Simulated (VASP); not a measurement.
# Ru9CO in VASP: relaxation of the atoms with PBE+D3(BJ)

Aim: the relaxation of the atoms of Ru9CO with PBE+D3(BJ).

All numbers are computed with VASP 6.6.1; they aren't measurements. Logs are shortened: lines on timing, memory, paths and dates and some standing lists are left out, and cuts for length are marked.

## Step 1: The cell of the first run

The cell holds a slab with vacuum, 11 atoms: a = 4.672 Å, b = 4.672 Å, c = 24.416 Å, α = 90.00°, β = 90.00°, γ = 120.00°.

## Step 2: Relaxation of the atoms, PBE+D3(BJ)

Input file INCAR:

```
  ALGO = Normal
  DIPOL = 0.5 0.5 0.465
  EDIFF = 1E-7
  EDIFFG = -0.03
  ENCUT = 520
  GGA = PE
  GGA_COMPAT = F
  IBRION = 2
  IDIPOL = 3
  ISIF = 2
  ISMEAR = 0
  IVDW = 12
  KPAR = 4
  LASPH = T
  LCHARG = F
  LDIPOL = T
  LREAL = F
  LWAVE = F
  NELM = 120
  NELMDL = -8
  NELMIN = 4
  NSW = 90
  PREC = Accurate
  SIGMA = 0.1
```

Input file KPOINTS:

```
k-points
0
Gamma
  6 6 1
```

Input file POSCAR:

```
Ru9CO
1.0
    4.6723712124      0.0000000000      0.0000000000
   -2.3361856062      4.0463921659      0.0000000000
    0.0000000000      0.0000000000     24.4158179923
Ru C O
9 1 1
Selective dynamics
Direct
    0.3333333333      0.3333333333      0.3481349673  F F F
    0.6666666667      0.0000000000      0.3481349673  F F F
    0.0000000000      0.6666666667      0.3481349673  F F F
    0.6666666667      0.6666666667      0.4328566741  T T T
    0.0000000000      0.3333333333      0.4328566741  T T T
    0.3333333333      0.0000000000      0.4328566741  T T T
    0.3333333333      0.3333333333      0.5175783119  T T T
    0.6666666667      0.0000000000      0.5175783119  T T T
    0.0000000000      0.6666666667      0.5175783119  T T T
    0.6666666667      0.3333333333      0.5855670232  T T T
    0.6666666667      0.3333333333      0.6326676364  T T T
```

Potentials or basis: VASP PAW PBE potentials, release 64 (Ru_pv, C, O).

Launch:

```
cat potpaw_PBE.64/Ru_pv/POTCAR potpaw_PBE.64/C/POTCAR potpaw_PBE.64/O/POTCAR > POTCAR
mpirun -np 4 vasp_std > vasp.out
```

OUTCAR:

```text
EDIFF = 1E-7
   EDIFFG = -0.03
   ENCUT = 520
   GGA = PE
   IBRION = 2
   ISIF = 2
   ISMEAR = 0
   IVDW = 12
   LASPH = T
   LREAL = F
   NELM = 120
   NELMDL = -8
   NELMIN = 4
   NSW = 90
   PREC = Accurate
 IVDW          = 12

 ion  position               nearest neighbor table
   1  0.333  0.333  0.348-   5 2.59   6 2.59   4 2.59   2 2.70   3 2.70   3 2.70   3 2.70   2 2.70
                             2 2.70
   2  0.667  0.000  0.348-   4 2.59   5 2.59   6 2.59   3 2.70   1 2.70   1 2.70   3 2.70   1 2.70
                             3 2.70
   3  0.000  0.667  0.348-   4 2.59   6 2.59   5 2.59   2 2.70   1 2.70   2 2.70   1 2.70   1 2.70
                             2 2.70
   4  0.667  0.667  0.433-   9 2.59   8 2.59   7 2.59   3 2.59   2 2.59   1 2.59   6 2.70   5 2.70
                             6 2.70   5 2.70   5 2.70   6 2.70
   5  0.000  0.333  0.433-   7 2.59   8 2.59   9 2.59   1 2.59   2 2.59   3 2.59   6 2.70   4 2.70
                             4 2.70   4 2.70   6 2.70   6 2.70
   6  0.333  0.000  0.433-   7 2.59   9 2.59   8 2.59   3 2.59   1 2.59   2 2.59   5 2.70   4 2.70
                             4 2.70   5 2.70   5 2.70   4 2.70
   7  0.333  0.333  0.518-  10 2.28   5 2.59   6 2.59   4 2.59   8 2.70   9 2.70   9 2.70   8 2.70
                             9 2.70   8 2.70
   8  0.667  0.000  0.518-  10 2.28   5 2.59   4 2.59   6 2.59   9 2.70   7 2.70   7 2.70   9 2.70
                             7 2.70   9 2.70
   9  0.000  0.667  0.518-  10 2.28   4 2.59   6 2.59   5 2.59   8 2.70   7 2.70   8 2.70   7 2.70
                             7 2.70   8 2.70
  10  0.667  0.333  0.586-  11 1.15   8 2.28   9 2.28   7 2.28
  11  0.667  0.333  0.633-  10 1.15

  LATTYP: Found a hexagonal cell.
 ALAT       =     4.6723712124
 C/A-ratio  =     5.2255732437

  Lattice vectors:

 A1 = (   4.6723712124,   0.0000000000,   0.0000000000)
 A2 = (  -2.3361856062,   4.0463921659,   0.0000000000)
 A3 = (   0.0000000000,   0.0000000000,  24.4158179923)

Analysis of symmetry for initial positions (statically):
=====================================================================
 Subroutine PRICEL returns:
 Original cell was already a primitive cell.

 Routine SETGRP: Setting up the symmetry group for a
 hexagonal supercell.

 Subroutine GETGRP returns: Found  6 space group operations
 (whereof  3 operations were pure point group operations)
 out of a pool of 24 trial point group operations.

The static configuration has the point symmetry C_3 .
 The point group associated with its full space group is C_3v.

Analysis of symmetry for dynamics (positions and initial velocities):
=====================================================================
 Subroutine PRICEL returns:
 Original cell was already a primitive cell.

 Routine SETGRP: Setting up the symmetry group for a
 hexagonal supercell.

 Subroutine GETGRP returns: Found  6 space group operations
 (whereof  3 operations were pure point group operations)
 out of a pool of 24 trial point group operations.

The dynamic configuration has the point symmetry C_3 .
 The point group associated with its full space group is C_3v.

Analysis of constrained symmetry for selective dynamics:
=====================================================================
 Subroutine PRICEL returns:
 Original cell was already a primitive cell.

 Routine SETGRP: Setting up the symmetry group for a
 hexagonal supercell.

 Subroutine GETGRP returns: Found  6 space group operations
 (whereof  3 operations were pure point group operations)
 out of a pool of 24 trial point group operations.

The constrained configuration has the point symmetry C_3 .
 The point group associated with its full space group is C_3v.

 Subroutine INISYM returns: Found  6 space group operations
 (whereof  3 operations are pure point group operations),
 and found     1 'primitive' translations

----------------------------------------------------------------------------------------

                                     Primitive cell

  volume of cell :     461.6115

  direct lattice vectors                    reciprocal lattice vectors
     4.672371212  0.000000000  0.000000000     0.214024091  0.123566866  0.000000000
    -2.336185606  4.046392166  0.000000000     0.000000000  0.247133733  0.000000000
     0.000000000  0.000000000 24.415817992     0.000000000  0.000000000  0.040957055

  length of vectors
     4.672371212  4.672371212 24.415817992     0.247133733  0.247133733  0.040957055

[... 43 lines left out ...]
     0.041188955  0.041188955  0.040957055

  Shift w.r.t. Gamma in fractional coordinates (k-lattice)
     0.000000000  0.000000000  0.000000000

 Subroutine IBZKPT returns following result:
 ===========================================

 Found      7 irreducible k-points:

 Following reciprocal coordinates:
            Coordinates               Weight
  0.000000  0.000000  0.000000      1.000000
  0.166667 -0.000000  0.000000      6.000000
  0.333333 -0.000000  0.000000      6.000000
  0.500000 -0.000000  0.000000      3.000000
  0.166667  0.166667  0.000000      6.000000
  0.333333  0.166667  0.000000     12.000000
  0.333333  0.333333  0.000000      2.000000
   k-points           NKPTS =      7   k-points in BZ     NKDIM =      7   number of bands    NBANDS=     81
   number of dos      NEDOS =    301   number of ions     NIONS =     11
   total plane-waves  NPLWV = 248832
   dimension x,y,z NGX =    36 NGY =   36 NGZ =  192
   dimension x,y,z NGXF=    72 NGYF=   72 NGZF=  384
   ions per type =               9   1   1
   NGX,Y,Z   is equivalent  to a cutoff of  12.81, 12.81, 13.07 a.u.
   NGXF,Y,Z  is equivalent  to a cutoff of  25.62, 25.62, 26.15 a.u.
 SYSTEM =  unknown system
   PREC   = accura    normal or accurate (medium, high low for compatibility)
   ISTART =      0    job   : 0-new  1-cont  2-samecut
   ICHARG =      2    charge: 1-file 2-atom 10-const
   ISPIN  =      1    spin polarized calculation?
   LNONCOLLINEAR =      F non collinear calculations
   LSORBIT =      F    spin-orbit coupling
   LASPH  =      T    aspherical Exc in radial PAW
   ENCUT  =  520.0 eV  38.22 Ry    6.18 a.u.   8.69  8.69 45.40*2*pi/ulx,y,z
   NELM   =    120;   NELMIN=  4; NELMDL= -8     # of ELM steps
   EDIFF  = 0.1E-06   stopping-criterion for ELM
   LREAL  =      F    real-space projection
   EDIFFG = -.3E-01   stopping-criterion for IOM
   NSW    =     90    number of steps for IOM
   IBRION =      2    ionic relax: 0-MD 1-quasi-New 2-CG
   NFREE  =      1    steps in history (QN), initial steepest desc. (CG)
   ISIF   =      2    stress and relaxation
   ISYM   =      2    0-nonsym 1-usesym 2-fastsym
   POTIM  = 0.5000    time-step for ionic-motion
   TEBEG  =    0.0;   TEEND  =   0.0 temperature during run
   PSTRESS=    0.0 pullay stress
   NELECT =     136.0000    total number of electrons
   NUPDOWN=      -1.0000    fix difference up-down
   EMIN   =  10.00;   EMAX   =-10.00  energy-range for DOS
   EFERMI =   0.00;   METHOD = LEGACY
   ISMEAR =     0;   SIGMA  =   0.10  broadening in eV -4-tet -1-fermi 0-gaus
   EFERMI_NEDOS =   21; number of points for ismear=-14 and -15
   IALGO  =     38    algorithm
   IMIX   =      4    mixing-type and parameters
     AMIX     =   0.40;   BMIX     =  1.00
     AMIX_MAG =   1.60;   BMIX_MAG =  1.00
  volume/ion in A,a.u.               =      41.96       283.19
  Fermi-wavevector in a.u.,A,eV,Ry     =   1.089337  2.058549 16.145424  1.186655
  Thomas-Fermi vector in A             =   2.225538
   LORBIT       =      0    0 simple, 1 ext, 2 COOP (PROOUT), +10 PAW based schemes
   GGA     = PE    functional components
   LHFCALC =     F    Hartree Fock is set to
   AEXX    =    0.0000 exact exchange contribution
   IVDW    =    12    specifies the selected vdW correction
   LEPSILON=     F    determine dielectric tensor
   LRPA    =     F    only Hartree local field effects (RPA)
 conjugate gradient relaxation of ions
 non-spin polarized calculation
 Gauss-broadening in eV      SIGMA  =   0.10
  energy-cutoff  :      520.00
  volume of cell :      461.61
 maximum number of plane-waves:     12472
 NGX is ok and might be reduce to    36
   NGX = 17   NGY = 17   NGZ = 91

 dipolmoment           0.000000      0.000000     -0.350401 electrons x Angstroem

--------------------------------------- Ionic step        1  -------------------------------------------

 number of electron     135.9999981 magnetization

 Free energy of the ion-electron system (eV)
  ---------------------------------------------------
  ext. energy  EPLUGINS =         0.00000000
  ---------------------------------------------------
  free energy    TOTEN  =       -93.23818419 eV

  energy without entropy =      -93.16665883  energy(sigma->0) =      -93.20242151

------------------------ aborting loop because EDIFF is reached ----------------------------------------

 Edisp (eV)   -4.03767

 E8    (eV) :    -1.8934
[... 132 lines left out ...]
  FREE ENERGIE OF THE ION-ELECTRON SYSTEM (eV)
  ---------------------------------------------------
  free  energy   TOTEN  =       -97.2201214109 eV

  energy  without entropy=      -97.1506602236  energy(sigma->0) =      -97.18539082

[... ionic steps 4 to 25 ...]

--------------------------------------- Ionic step       26  -------------------------------------------

 number of electron     135.9999991 magnetization

------------------------ aborting loop because EDIFF is reached ----------------------------------------
[... 93 lines left out ...]
--------------------------------------- Ionic step       28  -------------------------------------------

 number of electron     135.9999992 magnetization

 dipolmoment           0.000000      0.000000      0.129937 electrons x Angstroem

 Free energy of the ion-electron system (eV)
  ---------------------------------------------------
  ext. energy  EPLUGINS =         0.00000000
  ---------------------------------------------------
  free energy    TOTEN  =       -93.44151943 eV

  energy without entropy =      -93.37895626  energy(sigma->0) =      -93.41023784

 E-fermi :  -0.3078     XC(G=0):  -4.9246

 val. band max:       -0.3270323291   @ k =   0.3333  -0.0000   0.0000
 cond. band min:      -0.3060829316   @ k =   0.1667  -0.0000   0.0000
 fundamental gap:      0.0209493975
 Fermi energy:        -0.3078069561

 k-point     1 :       0.0000    0.0000    0.0000
  band No.  band energies     occupation
      1     -44.0449      2.00000
      2     -43.9537      2.00000
      3     -43.9537      2.00000
      4     -43.9012      2.00000
      5     -43.8789      2.00000
      6     -43.8134      2.00000
[... 570 lines left out ...]
     79       0.6016      0.00000
     80       1.1064      0.00000
 [bands above 80 left out]

------------------------ aborting loop because EDIFF is reached ----------------------------------------

 vacuum level on the upper side and lower side of the slab       (xc-potential included)         0.535        -0.676

 Edisp (eV)   -4.02818

 E8    (eV) :    -1.8885

  FORCE on cell =-STRESS in cart. coord.  units (eV):
  Direction    XX          YY          ZZ          XY          YZ          ZX
  --------------------------------------------------------------------------------------
  -------------------------------------------------------------------------------------
  Total      -4.81875    -4.81875     0.03897     0.00000     0.00000     0.00000
  in kB     -16.72509   -16.72509     0.13527     0.00000     0.00000     0.00000
  external pressure =      -11.10 kB  Pullay stress =        0.00 kB
[... 26 lines left out ...]
  FREE ENERGIE OF THE ION-ELECTRON SYSTEM (eV)
  ---------------------------------------------------
  free  energy   TOTEN  =       -97.4696979699 eV

  energy  without entropy=      -97.4071347987  energy(sigma->0) =      -97.43841638

 reached required accuracy - stopping structural energy minimisation

 vacuum level on the upper side and lower side of the slab         5.892         4.654
```

It took 70 min on 4 MPI ranks of Intel Xeon Platinum 8259CL at 2.50GHz (Skylake/Cascade Lake), shared host; peak memory 0.75 GiB.

Results:

```yaml
Free_energy: -97.4697 eV
Energy_gained_by_relaxing: 17.6 meV/atom
Ionic_steps: 28
Band_gap_on_the_k_mesh: zero (bands 68 and 69 overlap by 0.27 eV)
Dispersion_energy_per_atom: -0.366 eV
```

Step by step:
```csv
step,energy change (eV),largest force on free atoms (eV/Å),pressure (GPa)
1,0.0000,3.8862,-0.85
2,1.5891,8.9699,-2.84
3,0.0557,4.8163,-2.05
4,-0.0694,1.6557,-1.53
5,-0.0730,1.0184,-1.43
6,-0.0731,0.9041,-1.42
7,-0.1427,0.5902,-1.60
8,-0.1484,0.4670,-1.63
9,-0.1714,0.6851,-1.57
10,-0.1775,0.9741,-1.51
11,-0.1835,0.1811,-1.62
12,-0.1835,0.1677,-1.61
13,-0.1844,0.1458,-1.60
14,-0.1866,0.0884,-1.57
15,-0.1878,0.1233,-1.51
16,-0.1891,0.1651,-1.48
17,-0.1899,0.4274,-1.44
18,-0.1905,0.3710,-1.42
19,-0.1918,0.2010,-1.35
20,-0.1925,0.1854,-1.21
21,-0.1926,0.1326,-1.23
22,-0.1928,0.0983,-1.22
23,-0.1934,0.0741,-1.19
24,-0.1934,0.1928,-1.12
25,-0.1936,0.0938,-1.15
26,-0.1937,0.0497,-1.12
27,-0.1938,0.0546,-1.11
28,-0.1938,0.0292,-1.11
```

Final structure:
```yaml
crystal:
  lattice:
    - [4.67237, 0.00000, 0.00000]
    - [-2.33619, 4.04639, 0.00000]
    - [0.00000, 0.00000, 24.41582]
  atoms:
    - { symbol: Ru, position: [0.33333, 0.33333, 0.34813] }
    - { symbol: Ru, position: [0.66667, 0.00000, 0.34813] }
    - { symbol: Ru, position: [0.00000, 0.66667, 0.34813] }
    - { symbol: Ru, position: [0.66667, 0.66551, 0.43224] }
    - { symbol: Ru, position: [0.99884, 0.33333, 0.43224] }
    - { symbol: Ru, position: [0.33449, 0.00116, 0.43224] }
    - { symbol: Ru, position: [0.33547, 0.33333, 0.51884] }
    - { symbol: Ru, position: [0.66667, 0.00213, 0.51884] }
    - { symbol: Ru, position: [0.99787, 0.66453, 0.51884] }
    - { symbol: C, position: [0.66667, 0.33333, 0.57922] }
    - { symbol: O, position: [0.66667, 0.33333, 0.62804] }
```

Levels at points of the mesh, in eV from the Fermi level:
```csv
k point,band 65,band 66,band 67,band 68,band 69,band 70,band 71,band 72
"(0.00, 0.00, 0.00)",-1.08,-0.78,-0.78,0.11,0.11,0.28,0.40,0.52
"(0.50, 0.00, 0.00)",-0.55,-0.11,-0.07,0.10,0.28,0.37,0.44,0.51
```

The gap in the log of VASP goes by the Fermi energy; the results here count the filled bands.